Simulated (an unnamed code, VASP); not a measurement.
Two plane-wave programs on CdPt

```
Cd Pt
1.0
     2.94539    0.00000    0.00000
     0.00000    2.94539    0.00000
     0.00000    0.00000    3.83414
Cd Pt
1 1
Cartesian
  0.0000 0.0000 0.0000
  1.4727 1.4727 1.9171
```

Alike in both runs: functional PBEsol; k mesh 14 × 14 × 12; occupations gaussian, width 0.1 eV; no spin polarisation.

The unnamed code relaxed the structure, and its values are those at the end. VASP's run is a single point on that final structure, the one shown.

|  | VASP | unnamed code |
| --- | --- | --- |
| version | VASP 6.6.1 | unnamed code |
| potentials or method | VASP PAW PBE potentials, release 64 (Cd_sv_GW, Pt_sv_GW), cutoff 540 eV | scalar-relativistic, plane waves, PAW |
| valence electrons in the cell | 38 | 38 |

|  | VASP | unnamed code | unnamed code less VASP |
| --- | --- | --- | --- |
| gap on the k mesh at the Fermi level (eV) | none | none | - |
| pressure (GPa) | -2.4 | 0.0 | +2.43 |

VASP's potentials were made for PBE, not for PBEsol. A gap of «none» marks a metal or a gap that the smearing closes.

Neither program's run includes spin-orbit coupling.

Cost of the runs:

|  | unnamed code | VASP |
| --- | --- | --- |
| wall time | 51 s | not given |
| run on | 1 thread | 1 core |
| processor | not recorded | AMD EPYC 9R45 (Zen 5) |
| launch command | `dft run input.yaml --threads 1 --pin off --max-ram 2560MiB --backend cpu --events-out ev --progress --plain --runs-dir out` | `mpirun -np 1 vasp_std > vasp.out` |

Each run was timed once on a shared host, so it is rough. The unnamed code's time covers its whole relaxation, of 7 steps. The unnamed code was a development build. These times show the scale of the cost.
